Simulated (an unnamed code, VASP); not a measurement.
# LiBr: VASP beside the unnamed code, part 3 of 3

One calculation is typed for both programs; each brings its own data sets. How far apart do they land? The cell is taken from a series of runs on this material, whose earlier steps may have relaxed, scaled, displaced or heated it; both programs get it as it stands.

VASP 6.6.1 and the unnamed code.

So far: The starting structure; the unnamed code: zone-centre phonons, LDA; VASP: zone-centre phonons, LDA.

**3. VASP: zone-centre phonons, LDA (continued)**

Level of this step: LDA; plane waves and PAW (Li_sv, Br) (VASP).

Parts of OUTCAR (step 3):

```text
ion  position               nearest neighbor table
   1  0.667  0.333  0.878-   4 2.46   4 2.46   4 2.46   3 2.47
   2  0.333  0.667  0.378-   3 2.46   3 2.46   3 2.46   4 2.47
   3  0.667  0.333  0.497-   2 2.46   2 2.46   2 2.46   1 2.47
   4  0.333  0.667  0.997-   1 2.46   1 2.46   1 2.46   2 2.47

  LATTYP: Found a hexagonal cell.
 ALAT       =     4.0424376699
 C/A-ratio  =     1.6030391903

 Subroutine GETGRP returns: Found 12 space group operations
 (whereof  6 operations were pure point group operations)

The static configuration has the point symmetry C_3v.
 The point group associated with its full space group is C_6v.

 Found     21 irreducible k-points:

   k-points           NKPTS =     21   k-points in BZ     NKDIM =     21   number of bands    NBANDS=     16

   dimension x,y,z NGX =    36 NGY =   36 NGZ =   60
   dimension x,y,z NGXF=    72 NGYF=   72 NGZF=  120

   ENCUT  =  750.0 eV  55.12 Ry    7.42 a.u.   9.03  9.03 14.47*2*pi/ulx,y,z

   NELECT =      20.0000    total number of electrons

 k-points in reciprocal lattice and weights: Automatic mesh
   0.00000000  0.00000000  0.00000000       0.007
   0.16666667  0.00000000  0.00000000       0.042
   0.33333333 -0.00000000  0.00000000       0.042
   0.50000000  0.00000000  0.00000000       0.021
   0.16666667  0.16666667  0.00000000       0.042
   0.33333333  0.16666667  0.00000000       0.083
   0.33333333  0.33333333  0.00000000       0.014
   0.00000000  0.00000000  0.25000000       0.014
   0.16666667  0.00000000  0.25000000       0.083
[...]
0.33333333  0.16666667  0.50000000       0.083
   0.33333333  0.33333333  0.50000000       0.014

 average (electrostatic) potential at core
       1 -66.1629       2 -66.1629       3 -70.2146       4 -70.2146

  Total        0.0122051      0.0122051      0.0072539     -0.0000000      0.0000000      0.0000000
  in kB        0.2132288      0.2132288      0.1267295     -0.0000000      0.0000000      0.0000000
  external PRESSURE =       0.1843957 kB  Pullay stress =       0.0000000 kB

  energy-cutoff  :      750.00
  volume of cell :       91.71
      direct lattice vectors                 reciprocal lattice vectors
     4.042437670  0.000000000  0.000000000     0.247375490  0.142822306  0.000000000
    -2.021218835  3.500853715  0.000000000     0.000000000  0.285644612  0.000000000
     0.000000000  0.000000000  6.480186009     0.000000000  0.000000000  0.154316558

 POSITION                                       TOTAL-FORCE (eV/Angst)
 -----------------------------------------------------------------------------------
      2.02122      1.16695      5.68779        -0.000000      0.000000     -0.000270
     -0.00000      2.33390      2.44770         0.000000     -0.000000     -0.000270
      2.02122      1.16695      3.22245         0.000000     -0.000000      0.000270
     -0.00000      2.33390      6.46254        -0.000000      0.000000      0.000270
 -----------------------------------------------------------------------------------
    total drift:                                0.000000      0.000001      0.000048

 MACROSCOPIC STATIC DIELECTRIC TENSOR (including local field effects in DFT)
 ------------------------------------------------------
           2.942011    -0.000000     0.000000
          -0.000000     2.942011     0.000000
           0.000000     0.000000     2.985452
 ------------------------------------------------------

 PIEZOELECTRIC TENSOR (including local field effects)  for field in x, y, z        (C/m^2)
          XX          YY          ZZ          XY          YZ          ZX
  --------------------------------------------------------------------------------
  x     0.00000     0.00000     0.00000     0.00000     0.00000    -0.11153
  y    -0.00000     0.00000    -0.00000     0.00000    -0.11153     0.00000
  z    -0.10473    -0.10473     0.21082     0.00000     0.00000     0.00000

 BORN EFFECTIVE CHARGES (including local field effects) (in |e|, cummulative output)
 ---------------------------------------------------------------------------------
 ion    1
    1     0.98624    -0.00000    -0.00000
    2    -0.00000     0.98624     0.00000
    3    -0.00000    -0.00000     1.01206
 ion    2
    1     0.98624    -0.00000     0.00000
    2    -0.00000     0.98624     0.00000
    3     0.00000     0.00000     1.01206
 ion    3
    1    -0.98624     0.00000     0.00000
    2     0.00000    -0.98624     0.00000
    3    -0.00000     0.00000    -1.01206
 ion    4
    1    -0.98624     0.00000     0.00000
    2     0.00000    -0.98624    -0.00000
    3     0.00000     0.00000    -1.01206

 Eigenvectors and eigenvalues of the dynamical matrix
 ----------------------------------------------------

   1 f  =   10.874053 THz    68.323693 2PiTHz  362.719379 cm-1    44.971451 meV
             X         Y         Z           dx          dy          dz
      2.021219  1.166951  5.687793    -0.000000   -0.000000   -0.704413
     -0.000000  2.333902  2.447700    -0.000000    0.000000    0.704413
      2.021219  1.166951  3.222450     0.000000    0.000000    0.061662
     -0.000000  2.333902  6.462543     0.000000    0.000000   -0.061662

   2 f  =    9.785161 THz    61.481980 2PiTHz  326.397838 cm-1    40.468156 meV
             X         Y         Z           dx          dy          dz
      2.021219  1.166951  5.687793     0.256981   -0.632960    0.000000
     -0.000000  2.333902  2.447700    -0.256981    0.632960    0.000000
      2.021219  1.166951  3.222450     0.068669   -0.169136   -0.000000
     -0.000000  2.333902  6.462543    -0.068669    0.169136   -0.000000

   3 f  =    9.785161 THz    61.481980 2PiTHz  326.397838 cm-1    40.468156 meV
             X         Y         Z           dx          dy          dz
      2.021219  1.166951  5.687793    -0.632960   -0.256981    0.000000
     -0.000000  2.333902  2.447700     0.632960    0.256981   -0.000000
      2.021219  1.166951  3.222450    -0.169136   -0.068669    0.000000
     -0.000000  2.333902  6.462543     0.169136    0.068669    0.000000

   4 f  =    9.708788 THz    61.002115 2PiTHz  323.850312 cm-1    40.152303 meV
             X         Y         Z           dx          dy          dz
      2.021219  1.166951  5.687793    -0.255134    0.628419   -0.000000
     -0.000000  2.333902  2.447700    -0.255134    0.628419   -0.000000
      2.021219  1.166951  3.222450     0.075231   -0.185302    0.000000
     -0.000000  2.333902  6.462543     0.075231   -0.185302    0.000000

   5 f  =    9.708788 THz    61.002115 2PiTHz  323.850312 cm-1    40.152303 meV
             X         Y         Z           dx          dy          dz
      2.021219  1.166951  5.687793     0.628419    0.255134   -0.000000
     -0.000000  2.333902  2.447700     0.628419    0.255134    0.000000
      2.021219  1.166951  3.222450    -0.185302   -0.075231   -0.000000
     -0.000000  2.333902  6.462543    -0.185302   -0.075231   -0.000000

   6 f  =    9.188931 THz    57.735757 2PiTHz  306.509751 cm-1    38.002349 meV
             X         Y         Z           dx          dy          dz
      2.021219  1.166951  5.687793     0.000000   -0.000000   -0.677999
     -0.000000  2.333902  2.447700     0.000000   -0.000000   -0.677999
      2.021219  1.166951  3.222450    -0.000000    0.000000    0.200790
     -0.000000  2.333902  6.462543     0.000000   -0.000000    0.200790

   7 f  =    3.480322 THz    21.867509 2PiTHz  116.091053 cm-1    14.393450 meV
             X         Y         Z           dx          dy          dz
      2.021219  1.166951  5.687793     0.000000    0.000000    0.061662
     -0.000000  2.333902  2.447700    -0.000000   -0.000000   -0.061662
      2.021219  1.166951  3.222450    -0.000000   -0.000000    0.704413
     -0.000000  2.333902  6.462543     0.000000    0.000000   -0.704413

   8 f  =    1.485827 THz     9.335724 2PiTHz   49.561842 cm-1     6.144882 meV
             X         Y         Z           dx          dy          dz
      2.021219  1.166951  5.687793     0.068677   -0.169133   -0.000000
     -0.000000  2.333902  2.447700    -0.068677    0.169133   -0.000000
      2.021219  1.166951  3.222450    -0.257011    0.632948   -0.000000
     -0.000000  2.333902  6.462543     0.257011   -0.632948   -0.000000

   9 f  =    1.485827 THz     9.335724 2PiTHz   49.561842 cm-1     6.144882 meV
             X         Y         Z           dx          dy          dz
      2.021219  1.166951  5.687793     0.169133    0.068677    0.000000
     -0.000000  2.333902  2.447700    -0.169133   -0.068677    0.000000
      2.021219  1.166951  3.222450    -0.632948   -0.257011    0.000000
     -0.000000  2.333902  6.462543     0.632948    0.257011    0.000000

  10 f/i=    0.000351 THz     0.002206 2PiTHz    0.011711 cm-1     0.001452 meV
             X         Y         Z           dx          dy          dz
      2.021219  1.166951  5.687793     0.000000    0.000000    0.200790
     -0.000000  2.333902  2.447700     0.000000    0.000000    0.200790
      2.021219  1.166951  3.222450     0.000000    0.000000    0.677999
     -0.000000  2.333902  6.462543     0.000000    0.000000    0.677999

  11 f/i=    0.011814 THz     0.074228 2PiTHz    0.394064 cm-1     0.048858 meV
             X         Y         Z           dx          dy          dz
      2.021219  1.166951  5.687793     0.162323    0.116824   -0.000000
     -0.000000  2.333902  2.447700     0.162323    0.116824   -0.000000
      2.021219  1.166951  3.222450     0.550490    0.396187   -0.000000
     -0.000000  2.333902  6.462543     0.550490    0.396187   -0.000000

  12 f/i=    0.011814 THz     0.074228 2PiTHz    0.394064 cm-1     0.048858 meV
             X         Y         Z           dx          dy          dz
      2.021219  1.166951  5.687793    -0.116824    0.162323   -0.000000
     -0.000000  2.333902  2.447700    -0.116824    0.162323   -0.000000
      2.021219  1.166951  3.222450    -0.396187    0.550490   -0.000000
     -0.000000  2.333902  6.462543    -0.396187    0.550490   -0.000000

 MACROSCOPIC STATIC DIELECTRIC TENSOR IONIC CONTRIBUTION
 ------------------------------------------------------
           1.550085    -0.000000     0.000000
          -0.000000     1.550085     0.000000
           0.000000     0.000000     1.815621
 ------------------------------------------------------

 ELASTIC MODULI CONTR FROM IONIC RELAXATION (kBar)
 Direction    XX          YY          ZZ          XY          YZ          ZX
 --------------------------------------------------------------------------------
 XX        -151.1579     61.3345     93.4627      0.0000      0.0000      0.0000
 YY          61.3345   -151.1579     93.4627      0.0000     -0.0000     -0.0000
 ZZ          93.4627     93.4627   -194.4988     -0.0000      0.0000      0.0000
 XY           0.0000      0.0000     -0.0000   -106.2462      0.0000      0.0000
 YZ           0.0000     -0.0000      0.0000      0.0000    -44.6768      0.0000
 ZX           0.0000     -0.0000      0.0000      0.0000      0.0000    -41.8934
 --------------------------------------------------------------------------------

 PIEZOELECTRIC TENSOR IONIC CONTR  for field in x, y, z        (C/m^2)
          XX          YY          ZZ          XY          YZ          ZX
  --------------------------------------------------------------------------------
  x    -0.00000     0.00000    -0.00000    -0.00000    -0.00000     0.23979
  y    -0.00000     0.00000    -0.00000    -0.00000     0.24762    -0.00000
  z     0.26870     0.26870    -0.55917    -0.00000     0.00000     0.00000
```

**4. Side by side**

Known differences besides the potentials themselves: fixed occupations in the unnamed code, narrow Gaussian smearing in VASP; VASP's response is taken on the typed mesh, the unnamed code refines its own for the field response alone; the cutoff is 897.976 eV in the unnamed code and 750 eV in VASP; VASP's log shows a relativistic correction to its local exchange, the unnamed code's none; the unnamed code's log warns that its cutoff lies below the recommended one. Total energies have different zeros and are not compared.

Both answers:

| quantity | unnamed code | VASP | difference |
| --- | --- | --- | --- |
| ε∞ xx | 2.94 | 2.94 | -0.07 % |
| ε∞ yy | 2.94 | 2.94 | -0.07 % |
| ε∞ zz | 2.99 | 2.99 | +0.02 % |
| Born charge of Li1 (mean of the diagonal) (e) | 1.00 | 0.99 | 0.00 |
| Born charge of Br3 (mean of the diagonal) (e) | -1.00 | -0.99 | 0.00 |
| optical mode 1 to 2 (cm⁻¹) | 42.0 | 49.6 | -7.6 |
| optical mode 3 (cm⁻¹) | 116.0 | 116.1 | -0.08 % |
| optical mode 4 (cm⁻¹) | 307.5 | 306.5 | +0.32 % |
| optical mode 5 to 6 (cm⁻¹) | 320.3 | 323.9 | -1.09 % |
| optical mode 7 to 8 (cm⁻¹) | 323.4 | 326.4 | -0.92 % |
| optical mode 9 (cm⁻¹) | 359.4 | 362.7 | -0.91 % |

Modes are paired by rising frequency, not by their patterns, so a pair may set unlike modes beside each other; they are those without the splitting of longitudinal modes.

**5. What came out**

```yaml
r_m_s_difference_of_the_optical_zone_centre_modes_each_program_s_sorted_by_frequency_zone_centre_phonons_lda: 4.3 cm⁻¹
difference_in_optical_mode_5_to_6_zone_centre_phonons_lda: -1.1 %
```

**Reading.** The r.m.s. difference of the optical zone-centre modes, each program's sorted by frequency is 4.3 cm⁻¹ (zone-centre phonons, LDA). Among the rows given in per cent, the largest difference of the zone-centre phonons, LDA pair is in optical mode 5 to 6, -1.1 %. What causes the difference of the zone-centre phonons, LDA pair stays open here; the unnamed code's own log doubts the convergence of this run. Such differences can come from data sets, numerical settings and the points named under the comparisons, not from the functional's error against experiment.

Wall times of the underlying runs (LDA, LiBr, 4 atoms, k-mesh 6×6×4), on shared hosts:

| program | run | cutoff | hardware | wall time |
| --- | --- | --- | --- | --- |
| VASP | DFPT phonons and dielectric response | 750 eV | 2 MPI ranks of Intel Xeon Platinum 8375C at 2.90GHz (Ice Lake) | not given |
| unnamed code | DFPT phonons and Raman tensors | 898 eV | 8 threads of Arm Neoverse V2 | 87 s |

[Lines on the potential files, build, host, timing and source positions are cut from VASP's logs without a mark.]

[Logs are printed without paths, hosts, clocks, repeated set-up lines and the standing remarks that a program may print on its own settings, such as how far it seeks lower states.]

[Hosts, paths, dates, database ids (printed as entryN), source tags and the programs' standing remarks are cut or masked in the printed files.]

[VASP runs that did not converge can be left out without a line of their own.]
